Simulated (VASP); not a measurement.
# KLuO3 (Pm-3m) in VASP: further runs

KLuO3 is run at these levels: PBEsol, BLYP, LDA; tasks: single point.

Everything below comes from runs of VASP 6.6.1. Logs are shortened: lines on timing, memory, paths and dates and some standing lists are left out, and cuts for length are marked.

## Step 1: The cell of the first run

The structure is cubic, space group Pm-3m (No. 221). The conventional cell has a = 4.376 Å, b = 4.376 Å, c = 4.376 Å, α = 90.00°, β = 90.00°, γ = 90.00°. Within 4.1 Å of K (site symmetry m-3m) lie 12 O at 3.09 Å and 8 Lu at 3.79 Å. Lu (site symmetry m-3m) has 6 O at 2.19 Å within 2.9 Å. O (site symmetry 4/mmm) has 2 Lu at 2.19 Å within 2.9 Å.

## Step 2: Single point, PBEsol

File INCAR:

```
PREC = Accurate
ENCUT = 600
EDIFF = 1E-6
ISMEAR = -1
SIGMA = 0.1
LREAL = F
LASPH = T
NELM = 120
ALGO = Normal
ISIF = 2
LWAVE = F
LCHARG = F
GGA = PS
NBANDS = 34
GGA_COMPAT = F
```

File KPOINTS:

```
regular mesh
0
Gamma
  5 5 5
```

File POSCAR:

```
KLuO3
1.0
    4.3756350000      0.0000000000      0.0000000000
    0.0000000000      4.3756350000      0.0000000000
    0.0000000000      0.0000000000      4.3756350000
K Lu O
1 1 3
Direct
    0.0000000000      0.0000000000      0.0000000000
    0.5000000000      0.5000000000      0.5000000000
    0.5000000000      0.5000000000      0.0000000000
    0.5000000000      0.0000000000      0.5000000000
    0.0000000000      0.5000000000      0.5000000000
```

Potentials or basis: VASP PAW PBE potentials, release 64 (K_sv, Lu, O).

Started as:

```bash
cat potpaw_PBE.64/K_sv/POTCAR potpaw_PBE.64/Lu/POTCAR potpaw_PBE.64/O/POTCAR > POTCAR
mpirun -np 1 vasp_std > vasp.out
```

OUTCAR:

```text
PREC = Accurate
   ENCUT = 600
   EDIFF = 1E-6
   ISMEAR = -1
   LREAL = F
   LASPH = T
   NELM = 120
   ISIF = 2
   GGA = PS

 ion  position               nearest neighbor table
   1  0.000  0.000  0.000-   2 3.79   2 3.79   2 3.79   2 3.79   2 3.79   2 3.79   2 3.79   2 3.79

   2  0.500  0.500  0.500-   3 2.19   4 2.19   5 2.19   3 2.19   4 2.19   5 2.19   1 3.79   1 3.79
                             1 3.79   1 3.79   1 3.79   1 3.79   1 3.79   1 3.79
   3  0.500  0.500  0.000-   2 2.19   2 2.19
   4  0.500  0.000  0.500-   2 2.19   2 2.19
   5  0.000  0.500  0.500-   2 2.19   2 2.19

  LATTYP: Found a simple cubic cell.
 ALAT       =     4.3756350000

  Lattice vectors:

 A1 = (   4.3756350000,   0.0000000000,   0.0000000000)
 A2 = (   0.0000000000,   4.3756350000,   0.0000000000)
 A3 = (   0.0000000000,   0.0000000000,   4.3756350000)

Analysis of symmetry for initial positions (statically):
=====================================================================
 Subroutine PRICEL returns:
 Original cell was already a primitive cell.

 Routine SETGRP: Setting up the symmetry group for a
 simple cubic supercell.

 Subroutine GETGRP returns: Found 48 space group operations
 (whereof 48 operations were pure point group operations)
 out of a pool of 48 trial point group operations.

The static configuration has the point symmetry O_h .

Analysis of symmetry for dynamics (positions and initial velocities):
=====================================================================
 Subroutine PRICEL returns:
 Original cell was already a primitive cell.

 Routine SETGRP: Setting up the symmetry group for a
 simple cubic supercell.

 Subroutine GETGRP returns: Found 48 space group operations
 (whereof 48 operations were pure point group operations)
 out of a pool of 48 trial point group operations.

The dynamic configuration has the point symmetry O_h .

 Subroutine INISYM returns: Found 48 space group operations
 (whereof 48 operations are pure point group operations),
 and found     1 'primitive' translations

----------------------------------------------------------------------------------------

                                     Primitive cell

  volume of cell :      83.7767

  direct lattice vectors                    reciprocal lattice vectors
     4.375635000  0.000000000  0.000000000     0.228538258  0.000000000  0.000000000
     0.000000000  4.375635000  0.000000000     0.000000000  0.228538258  0.000000000
     0.000000000  0.000000000  4.375635000     0.000000000  0.000000000  0.228538258

  length of vectors
     4.375635000  4.375635000  4.375635000     0.228538258  0.228538258  0.228538258

  position of ions in fractional coordinates (direct lattice)
     0.000000000  0.000000000  0.000000000
     0.500000000  0.500000000  0.500000000
     0.500000000  0.500000000  0.000000000
     0.500000000  0.000000000  0.500000000
     0.000000000  0.500000000  0.500000000

  ion indices of the primitive-cell ions
   primitive index   ion index
                 1           1
                 2           2
                 3           3
                 4           4
                 5           5

----------------------------------------------------------------------------------------

 KPOINTS: regular mesh

Automatic generation of k-mesh.
 Grid dimensions read from file:
 generate k-points for:    5    5    5

 Generating k-lattice:

  Cartesian coordinates                     Fractional coordinates (reciprocal lattice)
     0.045707652  0.000000000  0.000000000     0.200000000  0.000000000  0.000000000
     0.000000000  0.045707652  0.000000000     0.000000000  0.200000000  0.000000000
     0.000000000  0.000000000  0.045707652     0.000000000  0.000000000  0.200000000

  Length of vectors
     0.045707652  0.045707652  0.045707652

  Shift w.r.t. Gamma in fractional coordinates (k-lattice)
     0.000000000  0.000000000  0.000000000

 Subroutine IBZKPT returns following result:
 ===========================================

 Found     10 irreducible k-points:

 Following reciprocal coordinates:
            Coordinates               Weight
  0.000000  0.000000  0.000000      1.000000
  0.200000  0.000000  0.000000      6.000000
  0.400000  0.000000  0.000000      6.000000
  0.200000  0.200000  0.000000     12.000000
  0.400000  0.200000  0.000000     24.000000
  0.400000  0.400000  0.000000     12.000000
  0.200000  0.200000  0.200000      8.000000
  0.400000  0.200000  0.200000     24.000000
  0.400000  0.400000  0.200000     24.000000
  0.400000  0.400000  0.400000      8.000000
   k-points           NKPTS =     10   k-points in BZ     NKDIM =     10   number of bands    NBANDS=     34
   number of dos      NEDOS =    301   number of ions     NIONS =      5
   total plane-waves  NPLWV =  46656
   dimension x,y,z NGX =    36 NGY =   36 NGZ =   36
   dimension x,y,z NGXF=    72 NGYF=   72 NGZF=   72
   ions per type =               1   1   3
   NGX,Y,Z   is equivalent  to a cutoff of  13.68, 13.68, 13.68 a.u.
   NGXF,Y,Z  is equivalent  to a cutoff of  27.36, 27.36, 27.36 a.u.
 SYSTEM =  unknown system
   PREC   = accura    normal or accurate (medium, high low for compatibility)
   ISTART =      0    job   : 0-new  1-cont  2-samecut
   ICHARG =      2    charge: 1-file 2-atom 10-const
   ISPIN  =      1    spin polarized calculation?
   LNONCOLLINEAR =      F non collinear calculations
   LSORBIT =      F    spin-orbit coupling
   LASPH  =      T    aspherical Exc in radial PAW
   ENCUT  =  600.0 eV  44.10 Ry    6.64 a.u.   8.74  8.74  8.74*2*pi/ulx,y,z
   NELM   =    120;   NELMIN=  2; NELMDL= -5     # of ELM steps
   EDIFF  = 0.1E-05   stopping-criterion for ELM
   LREAL  =      F    real-space projection
   EDIFFG = 0.1E-04   stopping-criterion for IOM
   NSW    =      0    number of steps for IOM
   IBRION =     -1    ionic relax: 0-MD 1-quasi-New 2-CG
   NFREE  =      0    steps in history (QN), initial steepest desc. (CG)
   ISIF   =      2    stress and relaxation
   ISYM   =      2    0-nonsym 1-usesym 2-fastsym
   POTIM  = 0.5000    time-step for ionic-motion
   TEBEG  =    0.0;   TEEND  =   0.0 temperature during run
   PSTRESS=    0.0 pullay stress
   NELECT =      52.0000    total number of electrons
   NUPDOWN=      -1.0000    fix difference up-down
   EMIN   =  10.00;   EMAX   =-10.00  energy-range for DOS
   EFERMI =   0.00;   METHOD = LEGACY
   ISMEAR =    -1;   SIGMA  =   0.10  broadening in eV -4-tet -1-fermi 0-gaus
   EFERMI_NEDOS =   21; number of points for ismear=-14 and -15
   IALGO  =     38    algorithm
   IMIX   =      4    mixing-type and parameters
     AMIX     =   0.40;   BMIX     =  1.00
     AMIX_MAG =   1.60;   BMIX_MAG =  1.00
  volume/ion in A,a.u.               =      16.76       113.07
  Fermi-wavevector in a.u.,A,eV,Ry     =   1.396480  2.638965 26.533505  1.950158
  Thomas-Fermi vector in A             =   2.519830
   LORBIT       =      0    0 simple, 1 ext, 2 COOP (PROOUT), +10 PAW based schemes
   GGA     = PS    functional components
   LHFCALC =     F    Hartree Fock is set to
   AEXX    =    0.0000 exact exchange contribution
   IVDW    =     0    specifies the selected vdW correction
   LEPSILON=     F    determine dielectric tensor
   LRPA    =     F    only Hartree local field effects (RPA)
 non-spin polarized calculation
  energy-cutoff  :      600.00
  volume of cell :       83.78
 maximum number of plane-waves:      2813
 NGX is ok and might be reduce to    36
   NGX = 17   NGY = 17   NGZ = 17

 number of electron      51.9999994 magnetization

 Free energy of the ion-electron system (eV)
  ---------------------------------------------------
  ext. energy  EPLUGINS =         0.00000000
  ---------------------------------------------------
  free energy    TOTEN  =       -31.18315841 eV

  energy without entropy =      -30.93235569  energy(sigma->0) =      -31.05775705

 E-fermi :  -1.0913     XC(G=0):  -9.8425

 val. band max:       -1.1035314813   @ k =   0.4000   0.2000   0.0000
 cond. band min:      -0.9977460721   @ k =   0.2000   0.2000   0.0000
 fundamental gap:      0.1057854092
 Fermi energy:        -1.0913477442

 k-point     1 :       0.0000    0.0000    0.0000
  band No.  band energies     occupation
      1     -54.1384      2.00000
      2     -28.3193      2.00000
      3     -24.8675      2.00000
      4     -24.8675      2.00000
      5     -24.8675      2.00000
      6     -17.0356      2.00000
[... 26 lines left out ...]
     33       6.8636      0.00000
     34       9.1511      0.00000

 k-point     2 :       0.2000    0.0000    0.0000
  band No.  band energies     occupation
      1     -54.1382      2.00000
      2     -28.3178      2.00000
      3     -24.9338      2.00000
      4     -24.8661      2.00000
      5     -24.8661      2.00000
      6     -16.9651      2.00000
[... 26 lines left out ...]
     33       7.2104      0.00000
     34       9.1205      0.00000

 k-point     3 :       0.4000    0.0000    0.0000
  band No.  band energies     occupation
      1     -54.1379      2.00000
      2     -28.3154      2.00000
      3     -25.0365      2.00000
      4     -24.8639      2.00000
      5     -24.8639      2.00000
      6     -16.9324      2.00000
[... 26 lines left out ...]
     33       7.8616      0.00000
     34       9.0109      0.00000
[... 186 lines left out ...]
 k-point     9 :       0.4000    0.4000    0.2000
  band No.  band energies     occupation
      1     -54.1371      2.00000
      2     -28.3089      2.00000
      3     -25.0333      2.00000
      4     -25.0332      2.00000
      5     -24.9273      2.00000
      6     -16.4937      2.00000
[... 26 lines left out ...]
     33       8.6135      0.00000
     34       9.1554      0.00000

 k-point    10 :       0.4000    0.4000    0.4000
  band No.  band energies     occupation
      1     -54.1367      2.00000
      2     -28.3065      2.00000
      3     -25.0311      2.00000
      4     -25.0306      2.00000
      5     -25.0306      2.00000
      6     -16.0843      2.00000
[... 26 lines left out ...]
     33       8.1690      0.00000
     34       9.2659      0.00000

------------------------ aborting loop because EDIFF is reached ----------------------------------------

  FORCE on cell =-STRESS in cart. coord.  units (eV):
  Direction    XX          YY          ZZ          XY          YZ          ZX
  --------------------------------------------------------------------------------------
  -------------------------------------------------------------------------------------
  Total       -2.9124805     -2.9124805     -2.9124805     -0.0000000     -0.0000000      0.0000000
  in kB      -55.6993784    -55.6993784    -55.6993784     -0.0000000     -0.0000000      0.0000000
  external PRESSURE =     -55.6993784 kB  Pullay stress =       0.0000000 kB

 VOLUME and BASIS-vectors are now :
 -----------------------------------------------------------------------------
  energy-cutoff  :      600.00
  volume of cell :       83.78
      direct lattice vectors                 reciprocal lattice vectors
     4.375635000  0.000000000  0.000000000     0.228538258  0.000000000  0.000000000
     0.000000000  4.375635000  0.000000000     0.000000000  0.228538258  0.000000000
     0.000000000  0.000000000  4.375635000     0.000000000  0.000000000  0.228538258

 POSITION                                       TOTAL-FORCE (eV/Angst)
 -----------------------------------------------------------------------------------
      0.00000      0.00000      0.00000         0.000000      0.000000      0.000000
      2.18782      2.18782      2.18782         0.000000      0.000000      0.000000
      2.18782      2.18782      0.00000         0.000000      0.000000      0.000000
      2.18782      0.00000      2.18782         0.000000      0.000000      0.000000
      0.00000      2.18782      2.18782         0.000000      0.000000      0.000000
 -----------------------------------------------------------------------------------
    total drift:                                0.000000      0.000000      0.000000

  FREE ENERGIE OF THE ION-ELECTRON SYSTEM (eV)
  ---------------------------------------------------
  free  energy   TOTEN  =       -31.1831584141 eV

  energy  without entropy=      -30.9323556883  energy(sigma->0) =      -31.05775705
```

Wall time 54 s (1 thread of Intel Xeon Platinum 8375C at 2.90GHz (Ice Lake), shared host); peak memory 0.23 GiB.

Results:

```yaml
Free_energy: -31.1832 eV
Pressure: -5.6 GPa
Band_gap_on_the_k_mesh: zero (bands 26 and 27 overlap by 0.39 eV)
```

Caveat: the cell stands under tension; the PAW data sets were made with another functional, which shifts forces and pressure a little; spin-orbit coupling is left out, which moves the levels of the heavy elements.

## Step 3: Single point, BLYP

File INCAR:

```
SYSTEM = KLuO3
PREC     = Accurate       ! precision mode
ENCUT    = 600            ! plane-wave cutoff, eV
EDIFF    = 1E-6           ! SCF threshold, eV
ISMEAR   = -1             ! smearing method
SIGMA    = 0.1            ! smearing width, eV
LREAL    = .False.        ! projectors in reciprocal space
LASPH    = .True.         ! aspherical terms in the spheres
NELM     = 120            ! most SCF steps
ALGO     = Normal         ! electronic algorithm
ISIF     = 2              ! what is computed and relaxed
LWAVE    = .False.        ! write WAVECAR
LCHARG   = .False.        ! write CHGCAR
GGA      = B5             ! functional
ALDAX    = 1.0          
AGGAX    = 1.0          
AGGAC    = 1.0          
ALDAC    = 0.0          
NBANDS   = 34             ! bands
GGA_COMPAT= .False.
```

File KPOINTS:

```
regular mesh
0
Gamma
  5 5 5
  0 0 0
```

POSCAR is that of step 2.

Potentials or basis: VASP PAW PBE potentials, release 64 (K_sv, Lu, O).

Started as:

```bash
cat potpaw_PBE.64/K_sv/POTCAR potpaw_PBE.64/Lu/POTCAR potpaw_PBE.64/O/POTCAR > POTCAR
mpirun -np 1 vasp_std > vasp.out
```

It took 75 s on 1 thread of Intel Xeon Platinum 8375C at 2.90GHz (Ice Lake), shared host; peak memory 0.22 GiB.

Results (log left out):

| Quantity | Value |
| --- | --- |
| Free energy | -28.7833 eV |
| Pressure | 0.5 GPa |
| Band gap on the k mesh | zero (bands 26 and 27 overlap by 0.39 eV) |

Levels at points of the mesh, in eV from the Fermi level:
| k point | band 22 | band 23 | band 24 | band 25 | band 26 | band 27 | band 28 | band 29 | band 30 | band 31 |
| --- | --- | --- | --- | --- | --- | --- | --- | --- | --- | --- |
| (0.00, 0.00, 0.00) | -0.28 | -0.28 | -0.28 | 0.26 | 0.26 | 0.26 | 5.68 | 6.27 | 6.27 | 6.27 |

Caveat: the PAW data sets were made with another functional, which shifts forces and pressure a little; spin-orbit coupling is left out, which moves the levels of the heavy elements.

(Part 1 of 2 ends here.)

The gap in the log of VASP goes by the Fermi energy; the results here count the filled bands.